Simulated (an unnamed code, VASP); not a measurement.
# Al9Si28H11O19 (amorphous Al2O3 on Si(100), 4.2 A): VASP beside the unnamed code

Wanted: the spread between two codes on one cell, functional and k mesh. The cell is taken from a series of runs on this material, whose earlier steps may have relaxed, scaled, displaced or heated it; both programs get it as it stands.

Program: the unnamed code. Level of theory: plane waves, with VASP 6.6.1 beside it; PBE. Results are calculated unless marked as measured.

## 1. Starting point

The cell holds 134 atoms: 56 Si, 22 H, 18 Al and 38 O. Its edges and angles: a = 10.900 Å, b = 10.900 Å, c = 27.896 Å, α = 90.0°, β = 90.0°, γ = 90.0°. It derives from Si (7 planes of diamond Si(100)). A slab of 7 planes of diamond Si(100) (starting lattice constant a = 5.45 A), 10.90 x 10.90 A in plane, H on the bonds of its bottom face. 62 atoms (18 Al, 38 O, 6 H) packed at random on it at 3.05 g/cm^3 (a layer of 5.0 A) and pushed apart as soft spheres. Langevin MD at fixed cell with the MACE-MP-0b2 small potential (Batatia et al., arXiv:2401.00096), steps of 1 fs: 0.42 ps at 3000 K with the crystal held, 3000 to 800 K in 1.2 ps with the crystal held, 800 to 300 K in 0.6 ps with its inner planes held; soft walls kept the melt out of the crystal while it was held; a soft lid kept the melt together. Then the atoms relaxed with the bottom plane held, under. Vacuum lies along c.

## 2. The unnamed code: single point, PBE

The unnamed code runs on its default PAW (the set named soft_2) files.

With cell and atoms fixed, the geometry can't cause a difference; cores, projectors, grids and the points listed under the comparison can.

File input.yaml:

```yaml
crystal:
  lattice:
    - [10.9, 0.0, 0.0]
    - [0.0, 10.9, 0.0]
    - [0.0, 0.0, 27.89595]
  atoms:
    - { symbol: Si, position: [0.99774, 0.99367, 0.23596] }
    - { symbol: Si, position: [0.12505, 0.12505, 0.08965] }
    - { symbol: Si, position: [5.0e-05, 0.25005, 0.1385] }
    - { symbol: Si, position: [0.1264, 0.37367, 0.18791] }
    - { symbol: Si, position: [0.25005, 5.0e-05, 0.1385] }
    - { symbol: Si, position: [0.3737, 0.12708, 0.18678] }
    - { symbol: Si, position: [0.25145, 0.24742, 0.23838] }
    - { symbol: Si, position: [0.37505, 0.37505, 0.08965] }
    - { symbol: Si, position: [0.12012, 0.12027, 0.28458] }
    - { symbol: Si, position: [0.99516, 0.24701, 0.33157] }
    - { symbol: Si, position: [0.11714, 0.36377, 0.38329] }
    - { symbol: Si, position: [0.24245, 0.99229, 0.3338] }
    - { symbol: Si, position: [0.33335, 0.12235, 0.38883] }
    - { symbol: Si, position: [0.37838, 0.37236, 0.28917] }
    - { symbol: Si, position: [0.99792, 0.50224, 0.23383] }
    - { symbol: Si, position: [0.12505, 0.62505, 0.08965] }
    - { symbol: Si, position: [5.0e-05, 0.75005, 0.1385] }
    - { symbol: Si, position: [0.12488, 0.87406, 0.1864] }
    - { symbol: Si, position: [0.25005, 0.50005, 0.1385] }
    - { symbol: Si, position: [0.37723, 0.62325, 0.18799] }
    - { symbol: Si, position: [0.25069, 0.75221, 0.23512] }
    - { symbol: Si, position: [0.37505, 0.87505, 0.08965] }
    - { symbol: Si, position: [0.12183, 0.62328, 0.282] }
    - { symbol: Si, position: [0.99612, 0.74037, 0.33399] }
    - { symbol: Si, position: [0.14268, 0.84122, 0.37787] }
    - { symbol: Si, position: [0.23665, 0.4945, 0.33197] }
    - { symbol: Si, position: [0.35476, 0.63769, 0.37238] }
    - { symbol: Si, position: [0.37468, 0.88157, 0.28197] }
    - { symbol: Si, position: [0.50264, 0.01038, 0.23579] }
    - { symbol: Si, position: [0.62505, 0.12505, 0.08965] }
[... 98 atom lines left out ...]
    - { symbol: H, position: [0.54842, 0.89705, 0.48597] }
    - { symbol: H, position: [0.73598, 0.43998, 0.61613] }
    - { symbol: H, position: [0.44452, 0.18232, 0.6093] }
    - { symbol: H, position: [0.68256, 0.12844, 0.57458] }
    - { symbol: H, position: [0.85923, 0.31052, 0.48805] }
    - { symbol: H, position: [0.65106, 0.59036, 0.67193] }
kpoints:
  mp_grid: { grid: [1, 1, 1] }
hamiltonian:
  xc: pbe
scf:
  occupations: { method: fermi_dirac, width: 0.025 }
output:
  forces: true
  eigenvalues: true
```

On the command line:

```
$ dft run input.yaml --threads 4 --pin off --max-ram 15872MiB --backend cpu --events-out ev --progress --plain --runs-dir out
```

Numbers of over 12 decimals in the logs are rounded to 6 here.

What it wrote:

```text
Engine: dft, aarch64-unknown-linux-gnu
Pseudopotentials: kind: paw
Pseudopotential: Si, paw, valence charge 4, recommended cutoff 420 eV (normal), Si.paw
Pseudopotential: H, paw, valence charge 1, recommended cutoff 420 eV (normal), H.paw
Pseudopotential: Al, paw, valence charge 3, recommended cutoff 420 eV (normal), Al.paw
Pseudopotential: O, paw, valence charge 6, recommended cutoff 420 eV (normal), O.paw
Functional definition: PBE
  parameter kappa = 0.804
  parameter beta = 0.066725
  exchange = pbe_x(kappa = kappa, mu = beta*pi^2/3)
  correlation = pbe_c(beta = beta)
Crystal: 134 atoms, lattice volume = 3314.318 Å³
Basis set: ecut = 420 eV, 64709 PW (Γ), exchange–correlation on 150×150×384 points (8 copies of the dense FFT grid, shifted against one another)
Bands: 398, of which v1, the nominal top of the filled ones, is band 264 counted from 1 (263 counted from 0)
Symmetry: 1 space group operations
Space group: P1 (ITA 1), of the structure as read, at distance tolerance 1.5e-4 Å
k-points: 1
Non-local potential: Si, projectors of the file, l = 0: 2, l = 1: 2, l = 2: 2
Non-local potential: H, projectors of the file, l = 0: 2, l = 1: 1
Non-local potential: Al, projectors of the file, l = 0: 2, l = 1: 2, l = 2: 1
Non-local potential: O, projectors of the file, l = 0: 2, l = 1: 2, l = 2: 1
PAW form: soft (Blöchl's): semilocal exchange-correlation on the pseudo side does not see the compensation charge
PAW one-centre angular grid: Si, 110 points (default); XC on 64 Gauss nodes
PAW one-centre angular grid: H, 110 points (default); XC on 64 Gauss nodes
PAW one-centre angular grid: Al, 110 points (default); XC on 64 Gauss nodes
PAW one-centre angular grid: O, 110 points (default); XC on 64 Gauss nodes
Initial density: superposition of atomic densities (neutral atoms: chi_scale 0, normalization atom), corrected by the library's trained network
Initial wavefunctions: pseudopotential atomic-orbital guess
Functional: x = pbe(κ = 0.804, μ = 0.219515), c = pbe(β = 0.066725)
SCF iter   1: F=—  HF=-67213.848838 eV  |F-HF|=—  |Δ(HF+E_count)|=         —  Δρ=5.08e-3  dr2=5.99e0  ethr=1.77e-3  ⟨swp⟩=8.0  Hψ=2051  notcnv=0  defer=100
preconditioner: auto → LDOS  [insulator: Δε(μ)=0.059 eV  Ē_g=9.465 eV  σ=0.025 eV  W_gap=0.53  n_scr=452 (ndim 8)  ℏωp=14.4 eV  f_vac=0.374  D(μ)=29.02/eV (n_scr^D=102)  ε∞_Penn≈3.3  β→1.0]
SCF iter   2: F=—  HF=-67214.509661 eV  |F-HF|=—  |Δ(HF+E_count)|=   6.61e-1  Δρ=2.84e-2  dr2=8.54e1  ethr=1.13e-3  ⟨swp⟩=2.0  Hψ=636  notcnv=0  defer=119  recentre
SCF iter   3: F=—  HF=-67213.568673 eV  |F-HF|=—  |Δ(HF+E_count)|=   9.41e-1  Δρ=4.26e-3  dr2=3.37e0  ethr=1.13e-3  ⟨swp⟩=2.0  Hψ=639  notcnv=0  defer=111
SCF iter   4: F=—  HF=-67213.449327 eV  |F-HF|=—  |Δ(HF+E_count)|=   1.19e-1  Δρ=4.16e-3  dr2=2.40e0  ethr=6.38e-4  ⟨swp⟩=1.0  Hψ=281  notcnv=0  defer=113
SCF iter   5: F=—  HF=-67213.283285 eV  |F-HF|=—  |Δ(HF+E_count)|=   1.66e-1  Δρ=3.77e-3  dr2=1.16e0  ethr=4.55e-4  ⟨swp⟩=1.0  Hψ=458  notcnv=0  defer=117
SCF iter   6: F=—  HF=-67213.207574 eV  |F-HF|=—  |Δ(HF+E_count)|=   7.57e-2  Δρ=3.13e-3  dr2=7.91e-1  ethr=2.19e-4  ⟨swp⟩=1.0  Hψ=279  notcnv=0  defer=117
SCF iter   7: F=—  HF=-67213.121896 eV  |F-HF|=—  |Δ(HF+E_count)|=   8.57e-2  Δρ=2.40e-3  dr2=4.52e-1  ethr=1.50e-4  ⟨swp⟩=2.0  Hψ=283  notcnv=0  defer=117
SCF iter   8: F=—  HF=-67213.041460 eV  |F-HF|=—  |Δ(HF+E_count)|=   8.04e-2  Δρ=1.48e-3  dr2=1.43e-1  ethr=8.55e-5  ⟨swp⟩=2.0  Hψ=466  notcnv=0  defer=119
SCF iter   9: F=—  HF=-67213.018599 eV  |F-HF|=—  |Δ(HF+E_count)|=   2.29e-2  Δρ=7.62e-4  dr2=2.93e-2  ethr=2.71e-5  ⟨swp⟩=2.0  Hψ=514  notcnv=0  defer=119
SCF iter  10: F=—  HF=-67213.019932 eV  |F-HF|=—  |Δ(HF+E_count)|=   1.33e-3  Δρ=4.79e-4  dr2=1.27e-2  ethr=5.54e-6  ⟨swp⟩=2.0  Hψ=280  notcnv=0  defer=119
SCF iter  11: F=—  HF=-67213.019929 eV  |F-HF|=—  |Δ(HF+E_count)|=   3.07e-6  Δρ=2.45e-4  dr2=3.02e-3  ethr=2.40e-6  ⟨swp⟩=2.0  Hψ=458  notcnv=0  defer=119
SCF iter  12: F=—  HF=-67213.020120 eV  |F-HF|=—  |Δ(HF+E_count)|=   1.91e-4  Δρ=1.27e-4  dr2=7.66e-4  ethr=5.73e-7  ⟨swp⟩=2.0  Hψ=389  notcnv=0  defer=119
SCF iter  13: F=—  HF=-67213.020168 eV  |F-HF|=—  |Δ(HF+E_count)|=   4.79e-5  Δρ=8.23e-5  dr2=3.59e-4  ethr=1.45e-7  ⟨swp⟩=2.0  Hψ=533  notcnv=0  defer=119
SCF iter  14: F=—  HF=-67213.020172 eV  |F-HF|=—  |Δ(HF+E_count)|=   3.70e-6  Δρ=5.35e-5  dr2=1.22e-4  ethr=6.81e-8  ⟨swp⟩=2.0  Hψ=459  notcnv=0  defer=119
SCF iter  15: F=—  HF=-67213.020230 eV  |F-HF|=—  |Δ(HF+E_count)|=   5.86e-5  Δρ=2.72e-5  dr2=3.25e-5  ethr=2.30e-8  ⟨swp⟩=2.0  Hψ=387  notcnv=0  defer=119
SCF iter  16: F=—  HF=-67213.019945 eV  |F-HF|=—  |Δ(HF+E_count)|=   2.85e-4  Δρ=1.52e-5  dr2=1.10e-5  ethr=6.15e-9  ⟨swp⟩=2.0  Hψ=539  notcnv=0  defer=119
SCF iter  17: F=—  HF=-67213.019948 eV  |F-HF|=—  |Δ(HF+E_count)|=   2.96e-6  Δρ=8.07e-6  dr2=3.16e-6  ethr=2.09e-9  ⟨swp⟩=2.0  Hψ=532  notcnv=0  defer=119
[...]
atom  42  Si    -0.14843789    -0.00642912     0.12644935
  atom  43  Si     0.04234377    -0.01165946     0.04117067
  atom  44  Si    -0.53631632    -0.47114409     0.19508355
  atom  45  Si     0.08655516     0.05336322    -0.04952750
  atom  46  Si    -0.01644498    -0.00309012    -0.13356400
  atom  47  Si    -0.13019745     0.07037299    -0.35350571
  atom  48  Si    -0.03265903     0.01194770    -0.04220713
  atom  49  Si    -0.04092315     0.08666631    -0.03552173
  atom  50  Si    -0.47506657    -0.42479630     0.20423829
  atom  51  Si     0.09764098     0.03328872     0.06526568
  atom  52  Si     0.27380555    -0.46486206     0.63051826
  atom  53  Si     1.00250171    -1.02764683     2.60748947
  atom  54  Si     0.19944519    -0.16921616     0.22799441
  atom  55  Si     0.82688927    -1.29568513     3.62985725
  atom  56  Si    -0.06752262    -0.18362623     0.14470581
  atom  57  H     -0.00382688     0.01120854     0.02942533
  atom  58  H      0.00575695    -0.00609524     0.00440720
  atom  59  H      0.00671225     0.00268742     0.03039512
  atom  60  H      0.00510610     0.00061931     0.02062975
  atom  61  H     -0.01693562     0.00069061    -0.00737468
  atom  62  H     -0.01402849    -0.00505473     0.02425590
  atom  63  H     -0.00058542    -0.00204593     0.01728277
  atom  64  H     -0.01264013    -0.00879812     0.01942894
  atom  65  H     -0.00515289     0.00097545     0.00420709
[...]
atom 127  O      0.17686542     0.06192753     0.43894533
  atom 128  O     -0.99941685     0.79868962    -5.43024674
  atom 129  H      0.09582759    -0.86855389     2.62509934
  atom 130  H      0.00995806    -0.03768758    -0.05902016
  atom 131  H     -0.01356120     0.02134669    -0.05782480
  atom 132  H      0.00601915     0.04141370    -0.02847624
  atom 133  H      0.06047048     0.05880951    -0.22527619
  atom 134  H     -0.05096567    -0.01429976    -0.00814808
  max |Σ_I F_I| component: 7.20e-5 eV/Å
--- Band table (eV) ---
  k-point 0: bands = [... 260 lower, 0.4627, 0.4925, 0.5316, 0.5867, 0.6191, 0.7208, 0.9522, 0.9808, ... 130 higher]
```

Wall time 64 s (4 threads of Arm Neoverse V2, shared host); peak memory 3.8 GiB.

The column dr2 measures how far the density is from self-consistency, as an energy; F and HF (Harris–Foulkes) agree once it is small.

## 3. VASP: single point, PBE

The same cell, functional, mesh and smearing now go to VASP, with its own data sets.

Lines of VASP's logs that name or quote its potential files are left out.

File INCAR:

```
SYSTEM = Al9Si28H11O19
PREC = Accurate
ENCUT = 520
EDIFF = 1E-06
NELM = 120
ISMEAR = -1
SIGMA = 0.025
LREAL = Auto
ALGO = Normal
GGA = PE
NBANDS = 357
LORBIT = 11
LWAVE = .FALSE.
LCHARG = .FALSE.
ISIF = 2
LASPH = .TRUE.
GGA_COMPAT = .FALSE.
```

File POSCAR:

```
Al9Si28H11O19
1.0
   10.9000000000      0.0000000000      0.0000000000
    0.0000000000     10.9000000000      0.0000000000
    0.0000000000      0.0000000000     27.8959500000
Si H Al O
56 22 18 38
Direct
    0.9977400000      0.9936700000      0.2359600000
    0.1250500000      0.1250500000      0.0896500000
    0.0000500000      0.2500500000      0.1385000000
    0.1264000000      0.3736700000      0.1879100000
    0.2500500000      0.0000500000      0.1385000000
    0.3737000000      0.1270800000      0.1867800000
    0.2514500000      0.2474200000      0.2383800000
    0.3750500000      0.3750500000      0.0896500000
    0.1201200000      0.1202700000      0.2845800000
    0.9951600000      0.2470100000      0.3315700000
    0.1171400000      0.3637700000      0.3832900000
    0.2424500000      0.9922900000      0.3338000000
    0.3333500000      0.1223500000      0.3888300000
    0.3783800000      0.3723600000      0.2891700000
    0.9979200000      0.5022400000      0.2338300000
    0.1250500000      0.6250500000      0.0896500000
    0.0000500000      0.7500500000      0.1385000000
    0.1248800000      0.8740600000      0.1864000000
    0.2500500000      0.5000500000      0.1385000000
    0.3772300000      0.6232500000      0.1879900000
    0.2506900000      0.7522100000      0.2351200000
    0.3750500000      0.8750500000      0.0896500000
    0.1218300000      0.6232800000      0.2820000000
    0.9961200000      0.7403700000      0.3339900000
    0.1426800000      0.8412200000      0.3778700000
    0.2366500000      0.4945000000      0.3319700000
    0.3547600000      0.6376900000      0.3723800000
    0.3746800000      0.8815700000      0.2819700000
    0.5026400000      0.0103800000      0.2357900000
    0.6250500000      0.1250500000      0.0896500000
[... 98 atom lines left out ...]
    0.9098800000      0.6256000000      0.4868500000
    0.9337300000      0.0734700000      0.4566200000
    0.1667500000      0.5679200000      0.5066700000
    0.5158900000      0.7486200000      0.6069400000
    0.0827600000      0.7507900000      0.5542900000
    0.7676100000      0.2497300000      0.4404700000
```

File KPOINTS:

```
Automatic mesh
0
Gamma
1 1 1
0 0 0
```

PAW data sets: Si, H, Al and O (PBE family, release 64).

On the command line:

```
$ export OMP_NUM_THREADS=3
$ mpirun -np 1 vasp_gam
```

What it wrote:

```text
[banner, memory and clock lines left out]
running    1 mpi-ranks, on    1 nodes
[...]
Offloading initialized ...    1 GPUs detected
[...]
LDA part: xc-table for (Slater+PW92), standard interpolation
 POSCAR, INCAR and KPOINTS ok, starting setup
[...]
entering main loop
       N       E                     dE             d eps       ncg     rms          rms(c)
DAV:   1     0.423032087103E+04    0.42303E+04   -0.24074E+05   722   0.128E+03
DAV:   2    -0.151945537484E+03   -0.43823E+04   -0.40968E+04   919   0.273E+02
DAV:   3    -0.818159624621E+03   -0.66621E+03   -0.65909E+03   892   0.110E+02
DAV:   4    -0.844117112244E+03   -0.25957E+02   -0.25842E+02   868   0.240E+01
[...]
DAV:  46    -0.750467019565E+03   -0.22270E-05   -0.13767E-07   524   0.574E-04    0.110E-03
DAV:  47    -0.750467021448E+03   -0.18838E-05   -0.85514E-08   508   0.389E-04    0.138E-03
DAV:  48    -0.750467022351E+03   -0.90271E-06   -0.40959E-08   508   0.258E-04
   1 F= -.75046702E+03 E0= -.75042664E+03  d E =-.807578E-01
```

Parts of OUTCAR (step 3):

```text
  FREE ENERGIE OF THE ION-ELECTRON SYSTEM (eV)
  ---------------------------------------------------
  free  energy   TOTEN  =      -750.4670223510 eV

  energy  without entropy=     -750.3862645293  energy(sigma->0) =     -750.42664344
```

The gap is under twice the smearing width, so the edge states are partly filled and the run can't tell a small gap from a semimetal.

## 4. Side by side

Known differences besides the potentials themselves: the cutoff is 420 eV in the unnamed code and 520 eV in VASP (PREC = Accurate, projectors in real space). Total energies have different zeros and are not compared.

Forces on 9 of the 134 atoms, those with the largest forces and the largest differences (eV/Å; atoms numbered as in POSCAR):

| atom | unnamed code x, y, z | VASP x, y, z |
| --- | --- | --- |
| Si13 | 0.256, 3.382, 5.258 | 0.131, 3.332, 5.192 |
| Si25 | 1.625, -1.204, 4.195 | 1.620, -1.200, 4.183 |
| Si27 | -0.795, 0.233, 4.676 | -0.792, 0.232, 4.665 |
| Si41 | -0.147, 0.296, 5.047 | -0.142, 0.289, 5.034 |
| H78 | -0.051, -0.014, -0.008 | -0.121, -0.048, 0.088 |
| O99 | -0.026, 0.035, -3.002 | 0.114, 0.066, -2.955 |
| O102 | -0.222, 0.590, -5.947 | -0.214, 0.578, -5.927 |
| O126 | -0.644, -0.968, -5.692 | -0.656, -0.954, -5.667 |
| O134 | -0.999, 0.799, -5.430 | -0.986, 0.790, -5.404 |

The forces differ by 20 meV/Å r.m.s., which is 2.1 % of the r.m.s. force of 0.981 eV/Å (both taken over all components). Where the cell holds vacuum, a pressure given here is an average over it and none of the material.

## 5. Results

| Quantity | Value |
| --- | --- |
| r.m.s. force difference (single point, PBE) | 2.1 % of the r.m.s. force |

**Reading.** The r.m.s. force difference is 2.1 % of the r.m.s. force (single point, PBE), within the 3 % picked in this series as the mark of a large difference. How closely two codes agree says nothing of how well the functional describes the real material.

[Lines on the potential files, build, host, timing and source positions are cut from VASP's logs without a mark.]

[Logs are printed without paths, hosts, clocks, repeated set-up lines and the standing remarks that a program may print on its own settings, such as how far it seeks lower states.]

[Hosts, paths, dates, database ids (printed as entryN), source tags and the programs' standing remarks are cut or masked in the printed files.]

[VASP runs that did not converge can be left out without a line of their own.]
